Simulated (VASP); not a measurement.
# A VASP study of NiS2 (Vaesite) (r2SCAN): structure first, properties next

Aim: relax NiS2 (Vaesite) with r2SCAN, compute its properties on that cell and hold them against experiment. The steps: first try, full relaxation (r2SCAN), single point with fields (r2SCAN), band structure (r2SCAN), total and projected DOS (r2SCAN), zone-centre phonons (r2SCAN), independent-particle dielectric function (r2SCAN) and band structure (TB-mBJ). Left out of this account: 1 further run (core levels: core levels are not valid at this level). The start is a cell from a database of measured crystal structures.

Main program and level: VASP 6.6.1; r2SCAN, spin-polarised from a ferromagnetic start; plane waves and PAW (Ni, S), in the first sound run; inputs show where later runs differ.

The experiments to compare with:

For NiS2, pyrite (ground Te-flux-grown stoichiometric crystals, 300 K), “Large Fermi Surface of Heavy Electrons at the Border of Mott Insulating State in NiS2” (2015, arxiv:1509.00397) gives, by powder X-ray diffraction with Si standard: lattice constant a (cubic a, powder data) 5.6893 ± 0.0005 Å [from powder data, while the atomic coordinates come from a single crystal; room …].

Report form: the programs' logs are mostly left out.

## 1. Starting point

Before any relaxation, the start is as follows. The structure is cubic, space group Pa-3 (No. 205). Conventional cell: a = 5.687 Å, b = 5.687 Å, c = 5.687 Å, α = 90.00°, β = 90.00°, γ = 90.00°. Ni has 6 S at 2.40 Å nearest. Nearest to S lie 1 S at 2.06 Å and 3 Ni at 2.40 Å. Farther neighbours and most contacts between anions are not listed.

As a file:

```
Ni S
1.0
     5.68730    0.00000    0.00000
     0.00000    5.68730    0.00000
     0.00000    0.00000    5.68730
Ni S
4 8
Direct
  0.00000 0.00000 0.00000
  0.50000 0.00000 0.50000
  0.50000 0.50000 0.00000
  0.00000 0.50000 0.50000
  0.39550 0.39550 0.39550
  0.10450 0.60450 0.89550
  0.89550 0.10450 0.60450
  0.60450 0.89550 0.10450
  0.60450 0.60450 0.60450
  0.89550 0.39550 0.10450
  0.10450 0.89550 0.39550
  0.39550 0.10450 0.89550
```

## 2. First try

This run is made with a changed input; what comes of it follows.

INCAR

```
SYSTEM = NiS2
PREC = Accurate
ENCUT = 400
EDIFF = 1E-06
NELM = 62
ISMEAR = 0
SIGMA = 0.05
LREAL = .FALSE.
ALGO = Normal
METAGGA = R2SCAN
LASPH = .TRUE.
NBANDS = 65
ISPIN = 2
MAGMOM = 1 1 1 1 0 0 0 0 0 0 0 0
LMAXMIX = 4
LORBIT = 11
LWAVE = .FALSE.
LCHARG = .FALSE.
KPAR = 8
IBRION = 3
NSW = 30
ISIF = 3
EDIFFG = -0.01
POTIM = 2
```

POSCAR

```
NiS2
1.0
    5.6873000000      0.0000000000      0.0000000000
    0.0000000000      5.6873000000      0.0000000000
    0.0000000000      0.0000000000      5.6873000000
Ni S
4 8
Direct
    0.0000000000      0.0000000000      0.0000000000
    0.5000000000      0.0000000000      0.5000000000
    0.5000000000      0.5000000000      0.0000000000
    0.0000000000      0.5000000000      0.5000000000
    0.3955000000      0.3955000000      0.3955000000
    0.1045000000      0.6045000000      0.8955000000
    0.8955000000      0.1045000000      0.6045000000
    0.6045000000      0.8955000000      0.1045000000
    0.6045000000      0.6045000000      0.6045000000
    0.8955000000      0.3955000000      0.1045000000
    0.1045000000      0.8955000000      0.3955000000
    0.3955000000      0.1045000000      0.8955000000
```

KPOINTS

```
Automatic mesh
0
Gamma
4 4 4
0 0 0
```

Potentials, in the order of the species: Ni and S (PBE family, release 64).

The run is started by

```
$ mpirun -np 8 vasp_std
```

It took 4.1 min on 8 MPI ranks of Intel Xeon 6975P-C (Granite Rapids), shared host; peak memory 3.3 GiB.

The run was stopped at its time limit, by a STOPCAR file.

By then 3 ionic steps had been finished.

The fault in the input: ionic step far too long (POTIM = 2.0 and IBRION = 3). Lower POTIM, or use IBRION = 2.

## 3. Full relaxation (r2SCAN)

The start need not lie at this functional's minimum. ISIF = 3 frees volume, shape and positions, and EDIFFG sets the threshold on forces and stress at which the search stops.

INCAR, as its differences from that of step 2:

```diff
@@ -4,3 +4,3 @@
 EDIFF = 1E-06
-NELM = 62
+NELM = 100
 ISMEAR = 0
@@ -19,6 +19,5 @@
 KPAR = 8
-IBRION = 3
-NSW = 30
+IBRION = 2
+NSW = 60
 ISIF = 3
 EDIFFG = -0.01
-POTIM = 2
```

POSCAR is that of step 2.

KPOINTS is that of step 2.

The run is started by

```
$ mpirun -np 8 vasp_std
```

Wall time 2.7 min (8 MPI ranks); peak memory 3.3 GiB.

The magnetic state follows from one typed start and may not be the lowest. Experiment finds antiferromagnetic order in this phase (below 38 K, arxiv:1508.05020), so this ferromagnetic run describes another state. The k-mesh is coarse for a metal. The PAW data sets were made with PBE, which is usual practice but a small mismatch for other functionals. The run keeps the 24 symmetry operations of its start, so it cannot find a distortion of lower symmetry.

Little changed from the start: no atom moved by 0.005 Å and no cell edge by 0.1 %.

Numbers from this step:

```
electrons                                         : 88
bands                                             : 65
irreducible k-points                              : 11
symmetry operations                               : 24
free energy (TOTEN)                               : -116.6906 eV
energy at zero smearing                           : -116.6878 eV
Fermi energy                                      : 7.822 eV
pressure                                          : -0.09868 GPa
moment of the cell, from the last line of the log : 7.676 μB
metallic                                          : yes
SCF cycles over all ionic steps                   : 41
```

Spin moment in the PAW sphere by atom:

```csv
atom,spin moment in the PAW sphere (μB)
Ni1,1.36
Ni2,1.36
Ni3,1.36
Ni4,1.36
S5,0.20
S6,0.20
S7,0.20
S8,0.20
S9,0.20
S10,0.20
S11,0.20
S12,0.20
```

It ends with a largest force of 0.008 eV/Å and a pressure of -0.10 GPa. The volume lies +0.2 % from that of the database's start.

## 4. Single point with fields (r2SCAN)

The relaxed cell gets a fresh self-consistent run, on a basis set for its own volume, to fix the density and to check the remaining stress.

INCAR, as its differences from that of step 3:

```diff
@@ -17,7 +17,5 @@
 LWAVE = .FALSE.
-LCHARG = .FALSE.
-KPAR = 8
-IBRION = 2
-NSW = 60
-ISIF = 3
-EDIFFG = -0.01
+LCHARG = .TRUE.
+ISIF = 2
+LELF = .TRUE.
+LVHAR = .TRUE.
```

POSCAR

```
NiS2
1.0
    5.6920170235      0.0000000000      0.0000000000
    0.0000000000      5.6920170235      0.0000000000
    0.0000000000      0.0000000000      5.6920170235
Ni S
4 8
Direct
    0.0000000000      0.0000000000      0.0000000000
    0.5000000000      0.0000000000      0.5000000000
    0.5000000000      0.5000000000      0.0000000000
    0.0000000000      0.5000000000      0.5000000000
    0.3951274427      0.3951274427      0.3951274427
    0.1048725573      0.6048725573      0.8951274427
    0.8951274427      0.1048725573      0.6048725573
    0.6048725573      0.8951274427      0.1048725573
    0.6048725573      0.6048725573      0.6048725573
    0.8951274427      0.3951274427      0.1048725573
    0.1048725573      0.8951274427      0.3951274427
    0.3951274427      0.1048725573      0.8951274427
```

KPOINTS is that of step 3.

The run is started by

```
$ mpirun -np 8 vasp_std
```

It took 56 s on 8 MPI ranks; peak memory 1.3 GiB; 7.4 min of CPU time.

With spin, VASP writes an ELF for each channel.

This step gave:

```
SCF cycles              : 20
bands                   : 72
free energy (TOTEN)     : -116.6915 eV
energy at zero smearing : -116.6887 eV
pressure                : -0.1095 GPa
```

Valence electrons inside each PAW sphere by angular momentum. Sphere charges, by row:

```csv
atom,s (e),p (e),d (e),tot (e)
Ni1,0.393,0.467,8.216,9.076
Ni2,0.393,0.467,8.216,9.076
Ni3,0.393,0.467,8.216,9.076
Ni4,0.393,0.467,8.216,9.076
S5,1.336,2.35,0,3.686
S6,1.336,2.35,0,3.686
S7,1.336,2.35,0,3.686
S8,1.336,2.35,0,3.686
S9,1.336,2.35,0,3.686
S10,1.336,2.35,0,3.686
S11,1.336,2.35,0,3.686
S12,1.336,2.35,0,3.686
```

Spin density in the ac plane at fractional y = 0.000, with atoms of Ni within 0.2 Å of it.

Values in e/Å³, 16 rows by 16 columns, each cell a mean:
```
1.8 0.9 0.2 0.0 0.0 0.1 0.0 0.0 0.0 0.0 0.0 0.0 0.0 0.0 0.3 1.3
0.5 0.1 0.0 0.0 0.0 0.1 0.1 0.0 0.0 0.0 0.0 0.0 0.0 0.0 0.1 0.5
0.0 0.0 0.0 0.0 0.0 0.1 0.1 0.0 0.0 0.0 0.0 0.0 0.0 0.0 0.0 0.0
0.0 0.0 0.0 0.0 0.0 0.0 0.0 0.0 0.0 0.0 0.0 0.0 0.0 0.0 0.0 0.0
0.0 0.0 0.0 0.0 0.0 0.0 0.0 0.0 0.0 0.0 0.0 0.0 0.0 0.1 0.1 0.0
0.0 0.0 0.0 0.0 0.0 0.0 0.0 0.2 0.2 0.0 0.0 0.0 0.0 0.1 0.1 0.1
0.0 0.0 0.0 0.0 0.0 0.0 0.1 1.0 1.2 0.5 0.1 0.0 0.0 0.1 0.1 0.0
0.0 0.0 0.0 0.0 0.0 0.0 0.5 1.8 2.3 1.3 0.2 0.0 0.0 0.0 0.0 0.0
0.0 0.0 0.1 0.0 0.0 0.0 0.5 1.3 1.8 0.8 0.1 0.0 0.0 0.0 0.0 0.0
0.0 0.1 0.1 0.1 0.0 0.0 0.0 0.2 0.6 0.3 0.0 0.0 0.0 0.0 0.0 0.0
0.0 0.1 0.1 0.1 0.0 0.0 0.0 0.0 0.0 0.0 0.0 0.0 0.0 0.0 0.0 0.0
0.0 0.0 0.0 0.0 0.0 0.0 0.0 0.0 0.0 0.0 0.0 0.0 0.0 0.0 0.0 0.0
0.0 0.0 0.0 0.0 0.0 0.0 0.0 0.0 0.0 0.0 0.1 0.0 0.0 0.0 0.0 0.0
0.3 0.1 0.0 0.0 0.0 0.0 0.0 0.0 0.0 0.1 0.1 0.1 0.0 0.0 0.0 0.1
1.3 0.5 0.0 0.0 0.0 0.0 0.0 0.0 0.0 0.0 0.1 0.0 0.0 0.0 0.2 0.7
2.4 1.1 0.2 0.0 0.0 0.0 0.0 0.0 0.0 0.0 0.0 0.0 0.0 0.0 0.6 1.8
```
Columns run along a (5.7 Å), rows up along c (5.7 Å). Atoms in or near the plane, at fractional coordinates: Ni at (0.00, 0.00), Ni at (0.50, 0.50).

ELF of down spins in the ac plane at fractional y = 0.000, with atoms of Ni within 0.2 Å of it. It is the smooth field of the valence electrons, not physical close to the nuclei.

Ten even steps from '_' (0.00) to '@' (0.89), each cell a mean:
```
____..++@@@@%%@@@@##****==::..__
__::::**@@@@##%%##++::::......__
::::::++%%@@@@@@%%==..__..--==--
**::..::**%%@@@@##--....==##@@%%
%%==..__::**##**==::..==##@@@@@@
##==......::::....::::**@@@@%%%%
%%**++==--::..____....**@@@@##%%
@@%%##%%**::__________++%%%%%%@@
@@%%%%@@%%--________..::++****%%
%%##%%@@@@==::..__..::....::--**
%%@@@@@@##--..::::--==::____::**
@@@@@@%%==....==##@@@@**--....++
==****==..__::**@@@@@@%%**::..::
....::......--**%%%%%%@@%%==::::
____::::--==++##%%%%%%@@@@--..__
____..--##%%%%@@@@%%%%@@##::____
```
Columns run along a (5.7 Å), rows up along c (5.7 Å). Atoms in or near the plane, at fractional coordinates: Ni at (0.00, 0.00), Ni at (0.50, 0.50).

Electrostatic potential energy in the ac plane at fractional y = 0.000, with atoms of Ni within 0.2 Å of it. With pseudopotentials it is smooth inside the atoms' cores, unlike the true potential.

Values in eV, 16 rows by 16 columns, each cell a mean:
```
-71 -50 -14  -3  -5 -23 -40 -29 -11  -6  -4  -1   0  -5 -26 -65
-33 -18  -6  -2  -6 -32 -53 -39 -12  -3   1   2   2  -1 -10 -27
 -6  -3   0   0  -3 -18 -32 -22  -6   0   2   3   2   1  -2  -6
 -1   1   2   2   0  -4  -7  -5  -2   1   2   2   1  -1  -3  -3
 -3   1   2   3   2   0  -1  -3  -2   0   1   1  -2  -9 -17 -12
 -9  -1   1   2   2   0  -5 -14 -16 -10  -2  -1  -6 -28 -48 -36
-11  -4  -1   0   1  -3 -19 -51 -59 -38 -10  -2  -7 -29 -49 -37
-11 -12 -10  -4  -1  -6 -34 -69 -72 -59 -16  -3  -3 -12 -22 -18
-17 -37 -34 -13  -3  -5 -28 -64 -69 -51 -13  -1   0  -2  -5  -8
-23 -50 -47 -19  -3  -2 -11 -27 -34 -20  -5   1   2   1   0  -5
-12 -30 -28 -10  -1   1  -1  -5  -6  -4  -1   2   2   2   1  -2
 -3  -6  -5  -2   1   2   2   0  -2  -3  -2   0   2   2   2   0
 -3  -2  -1   1   2   3   2  -1  -7 -17 -16  -5   0   1   0  -2
-18 -10  -3   1   2   2   0  -4 -19 -43 -42 -15  -2  -1  -5 -14
-59 -35 -10  -1   1   0  -2  -6 -21 -46 -45 -16  -3  -4 -19 -49
-72 -59 -17  -3  -1  -6 -11 -10 -12 -21 -20  -7  -2  -7 -34 -71
```
Columns run along a (5.7 Å; values clipped at the 3rd and 97th percentile), rows up along c (5.7 Å). Atoms in or near the plane, at fractional coordinates: Ni at (0.00, 0.00), Ni at (0.50, 0.50).

In this run the pressure is -0.11 GPa, small enough to go on.

## 5. Band structure (r2SCAN)

Levels along the symmetry lines show where the bands peak and cross; KPOINTS_OPT computes them in the converged potential.

INCAR

```
SYSTEM = NiS2
PREC = Accurate
ENCUT = 400
EDIFF = 1E-06
NELM = 100
ISMEAR = 0
SIGMA = 0.05
LREAL = .FALSE.
ALGO = Normal
METAGGA = R2SCAN
LASPH = .TRUE.
NBANDS = 83
ISPIN = 2
MAGMOM = 1.358 1.358 1.358 1.358 0.199 0.199 0.199 0.199 0.199 0.199 0.199 0.199
LMAXMIX = 4
LORBIT = 11
LWAVE = .FALSE.
LCHARG = .FALSE.
KPAR = 8
```

POSCAR is that of step 4.

KPOINTS is that of step 4.

KPOINTS_OPT

```
Line mode
12
Line-mode
Reciprocal
  0.00000000   0.00000000   0.00000000 GAMMA
  0.00000000   0.50000000   0.00000000 X

  0.00000000   0.50000000   0.00000000 X
  0.50000000   0.50000000   0.00000000 M

  0.50000000   0.50000000   0.00000000 M
  0.00000000   0.00000000   0.00000000 GAMMA

  0.00000000   0.00000000   0.00000000 GAMMA
  0.50000000   0.50000000   0.50000000 R

  0.50000000   0.50000000   0.50000000 R
  0.00000000   0.50000000   0.00000000 X

  0.50000000   0.50000000   0.00000000 M
  0.50000000   0.50000000   0.50000000 R
```

The run is started by

```
$ mpirun -np 8 vasp_std
```

It took 4.8 min on 8 MPI ranks; peak memory 4.3 GiB; 38 min of CPU time.

This step gave:

```yaml
scf_cycles: 22
bands: 83
pressure: -0.09462 GPa
```

Spin up. The electronic bands at the labelled points (eV, zero at the Fermi level; # counts the bands kept):

```csv
point,#37,#38,#39,#40,#41,#42,#43,#44
Γ,-0.30,-0.30,0.37,0.37,0.94,2.70,2.70,2.70
0.45 of the way,-0.55,-0.53,-0.25,0.28,1.36,2.26,2.44,2.52
X,-1.35,-1.35,-0.01,-0.01,1.84,1.84,2.06,2.06
0.55 of the way,-1.40,-1.40,-0.75,-0.75,1.86,1.86,2.18,2.18
M,-1.35,-1.35,-1.35,-1.35,1.93,1.93,1.93,1.93
0.55 of the way,-0.76,-0.64,-0.49,-0.22,1.53,2.05,2.17,2.55
Γ,-0.30,-0.30,0.37,0.37,0.94,2.70,2.70,2.70
0.55 of the way,-1.28,-1.28,-0.82,-0.82,1.62,1.81,2.33,2.33
R,-1.84,-1.84,-1.84,-1.84,2.21,2.21,2.21,2.21
0.45 of the way,-1.51,-1.51,-1.10,-1.10,1.90,1.90,2.24,2.24
X,-1.35,-1.35,-0.01,-0.01,1.84,1.84,2.06,2.06
jump to M,-1.35,-1.35,-1.35,-1.35,1.93,1.93,1.93,1.93
0.55 of the way,-1.54,-1.54,-1.54,-1.54,2.15,2.15,2.15,2.15
R,-1.84,-1.84,-1.84,-1.84,2.21,2.21,2.21,2.21
```

Of the projections kept (Ni, S), the largest for each band there; the rest of the weight can lie on other orbitals:

```csv
point,#37,#38,#39,#40,#41,#42,#43,#44
Γ,S 0.53,S 0.53,S 0.65,S 0.65,S 0.99,S 0.99,S 0.99,S 0.99
X,S 0.53,S 0.53,S 0.67,S 0.67,S 0.88,S 0.88,S 0.87,S 0.87
M,S 0.53,S 0.53,S 0.53,S 0.53,S 0.84,S 0.84,S 0.84,S 0.84
Γ,S 0.53,S 0.53,S 0.65,S 0.65,S 0.99,S 0.99,S 0.99,S 0.99
R,Ni 0.61,Ni 0.61,Ni 0.61,Ni 0.61,S 0.77,S 0.77,S 0.77,S 0.77
X,S 0.53,S 0.53,S 0.67,S 0.67,S 0.88,S 0.88,S 0.87,S 0.87
```

Spin down. Electronic bands along the path, in eV, zero at the Fermi level; # counts the bands kept:

| point | #29 | #30 | #31 | #32 | #33 | #34 | #35 | #36 |
| --- | --- | --- | --- | --- | --- | --- | --- | --- |
| Γ | -2.52 | -2.45 | -2.45 | -2.45 | -0.02 | -0.02 | -0.02 | 1.29 |
| 0.45 of the way | -2.50 | -2.48 | -2.43 | -2.40 | -0.01 | 0.03 | 0.07 | 0.99 |
| X | -2.42 | -2.42 | -2.23 | -2.23 | 0.27 | 0.27 | 0.31 | 0.31 |
| 0.55 of the way | -2.24 | -2.24 | -2.21 | -2.21 | 0.16 | 0.16 | 0.37 | 0.37 |
| M | -2.06 | -2.06 | -2.06 | -2.06 | 0.30 | 0.30 | 0.30 | 0.30 |
| 0.55 of the way | -2.45 | -2.43 | -2.39 | -2.35 | 0.04 | 0.06 | 0.21 | 0.98 |
| Γ | -2.52 | -2.45 | -2.45 | -2.45 | -0.02 | -0.02 | -0.02 | 1.29 |
| 0.55 of the way | -2.45 | -2.36 | -2.33 | -2.33 | 0.06 | 0.37 | 0.37 | 0.66 |
| R | -2.66 | -2.66 | -2.66 | -2.66 | -0.04 | -0.04 | -0.04 | -0.04 |
| 0.45 of the way | -2.40 | -2.40 | -2.25 | -2.25 | 0.15 | 0.15 | 0.44 | 0.44 |
| X | -2.42 | -2.42 | -2.23 | -2.23 | 0.27 | 0.27 | 0.31 | 0.31 |
| jump to M | -2.06 | -2.06 | -2.06 | -2.06 | 0.30 | 0.30 | 0.30 | 0.30 |
| 0.55 of the way | -2.31 | -2.31 | -2.31 | -2.31 | 0.14 | 0.14 | 0.14 | 0.14 |
| R | -2.66 | -2.66 | -2.66 | -2.66 | -0.04 | -0.04 | -0.04 | -0.04 |

Of the projections kept (Ni, S), the largest for each band there; the rest of the weight can lie on other orbitals:

```
point      #29      #30      #31      #32      #33      #34      #35      #36
    Γ  Ni 0.95  Ni 0.94  Ni 0.94  Ni 0.94  Ni 0.92  Ni 0.92  Ni 0.92   S 0.99
    X  Ni 0.85  Ni 0.85  Ni 0.84  Ni 0.84  Ni 0.85  Ni 0.85  Ni 0.84  Ni 0.84
    M  Ni 0.59  Ni 0.59  Ni 0.59  Ni 0.59  Ni 0.84  Ni 0.84  Ni 0.84  Ni 0.84
    Γ  Ni 0.95  Ni 0.94  Ni 0.94  Ni 0.94  Ni 0.92  Ni 0.92  Ni 0.92   S 0.99
    R  Ni 0.99  Ni 0.99  Ni 0.99  Ni 0.99  Ni 0.92  Ni 0.92  Ni 0.92  Ni 0.92
    X  Ni 0.85  Ni 0.85  Ni 0.84  Ni 0.84  Ni 0.85  Ni 0.85  Ni 0.84  Ni 0.84
```

There is no gap at this level.

Spin up: of the bands kept, 2 cross the Fermi level on this path. Spin down: of the bands kept, 4 cross the Fermi level on this path.

## 6. Total and projected DOS (r2SCAN)

Here the states are counted by energy and projected on the atoms. The mesh is finer than in the run before.

INCAR, as its differences from that of step 5:

```diff
@@ -5,3 +5,3 @@
 NELM = 100
-ISMEAR = 0
+ISMEAR = -5
 SIGMA = 0.05
@@ -19 +19,2 @@
 KPAR = 8
+NEDOS = 2001
```

POSCAR is that of step 5.

KPOINTS

```
Automatic mesh
0
Gamma
6 6 6
0 0 0
```

The run is started by

```
$ mpirun -np 8 vasp_std
```

Run time: 2.4 min. Hardware: 8 MPI ranks; peak memory 4.3 GiB; 19 min of CPU time.

With tetrahedra the forces and stress of a metal are not exact derivatives of the energy.

Numbers from this step:

```
irreducible k-points                              : 24
free energy (TOTEN)                               : -116.6691 eV
Fermi energy                                      : 7.828 eV
pressure                                          : 0.1586 GPa
moment of the cell, from the last line of the log : 7.869 μB
DOS at the Fermi level                            : 4.073 states/eV/cell
```

The density of states has structure finer than the step of the table below, so its rows give means over 1 eV, whole bins alone (the curve runs from -12.0 to 4.40 eV). Peaks (eV: height): total down -2.8: 30.2, -2.6: 29.6, -2.3: 13.8, 0.1: 10.8; total up -5.9: 12.5, -4.0: 12.7, -3.7: 25.7, 2.2: 7.5; Ni d up -5.9: 5.57, -4.0: 9.73, -3.7: 22.3; Ni d down -3.1: 5.16, -2.8: 26.4, -2.6: 24.4, 0.1: 8.32; S p up -7.5: 2.89, -5.9: 3.51, 1.9: 2.72, 2.2: 3.35.

States under -12.0 eV and over 4.4 eV are left out. Density of states against energy, zero at the Fermi level; means over each step; 7 of 12 lines; values in states/eV/cell:

| energy (eV) | total down | total up | Ni d up | Ni d down | S p up | S p down | Ni p up |
| --- | --- | --- | --- | --- | --- | --- | --- |
| -9 | 0 | 0 | 0 | 0 | 0 | 0 | 0 |
| -8 | 1.56 | 2.90 | 0.192 | 0.0472 | 1.15 | 0.633 | 0.0686 |
| -7 | 3.05 | 3.51 | 0.611 | 0.154 | 1.29 | 1.24 | 0.0655 |
| -6 | 3.06 | 5.72 | 2.38 | 0.265 | 1.66 | 1.24 | 0.0925 |
| -5 | 4.33 | 4.39 | 1.93 | 0.630 | 1.09 | 1.84 | 0.132 |
| -4 | 3.74 | 11.4 | 8.76 | 1.23 | 1.01 | 1.17 | 0.146 |
| -3 | 12.5 | 5.12 | 2.96 | 8.93 | 1.04 | 1.57 | 0.161 |
| -2 | 3.84 | 3.09 | 1.15 | 2.25 | 1.04 | 0.731 | 0.0893 |
| -1 | 0 | 3.10 | 0.932 | 0 | 1.25 | 0 | 0.0611 |
| 0 | 3.51 | 0.785 | 0.211 | 2.63 | 0.359 | 0.327 | 0.00961 |
| 1 | 4.11 | 0.122 | 0.00334 | 2.35 | 0.0548 | 0.852 | 6.0e-4 |
| 2 | 2.23 | 3.77 | 0.180 | 0.383 | 1.62 | 0.849 | 0.0468 |
| 3 | 2.17 | 0.119 | 0.00238 | 0.179 | 0.0604 | 0.946 | 0.00109 |

The finer mesh and the other smearing move the Fermi level by +0.01 eV from the 4×4×4 run, a small shift, which tests the Fermi level alone. Of the states within 0.3 eV of the Fermi level, the largest shares in the PAW spheres are Ni d 71 % and S p 13 %. The rest lies in smaller channels or between the spheres.

[end of part 1 of 2]

[Lines on the potential files, build, host, timing and source positions are cut from VASP's logs without a mark.]

[Logs are printed without paths, hosts, clocks, repeated set-up lines and the standing remarks that a program may print on its own settings, such as how far it seeks lower states.]

[Hosts, paths, dates, database ids (printed as entryN), source tags and the programs' standing remarks are cut or masked in the printed files.]

[A measured line is paired with the nearest computed mode of its activity, which favours agreement.]

[In band tables of VASP the shares of atoms and orbitals are scaled to a sum of 1 inside the atoms' spheres.]
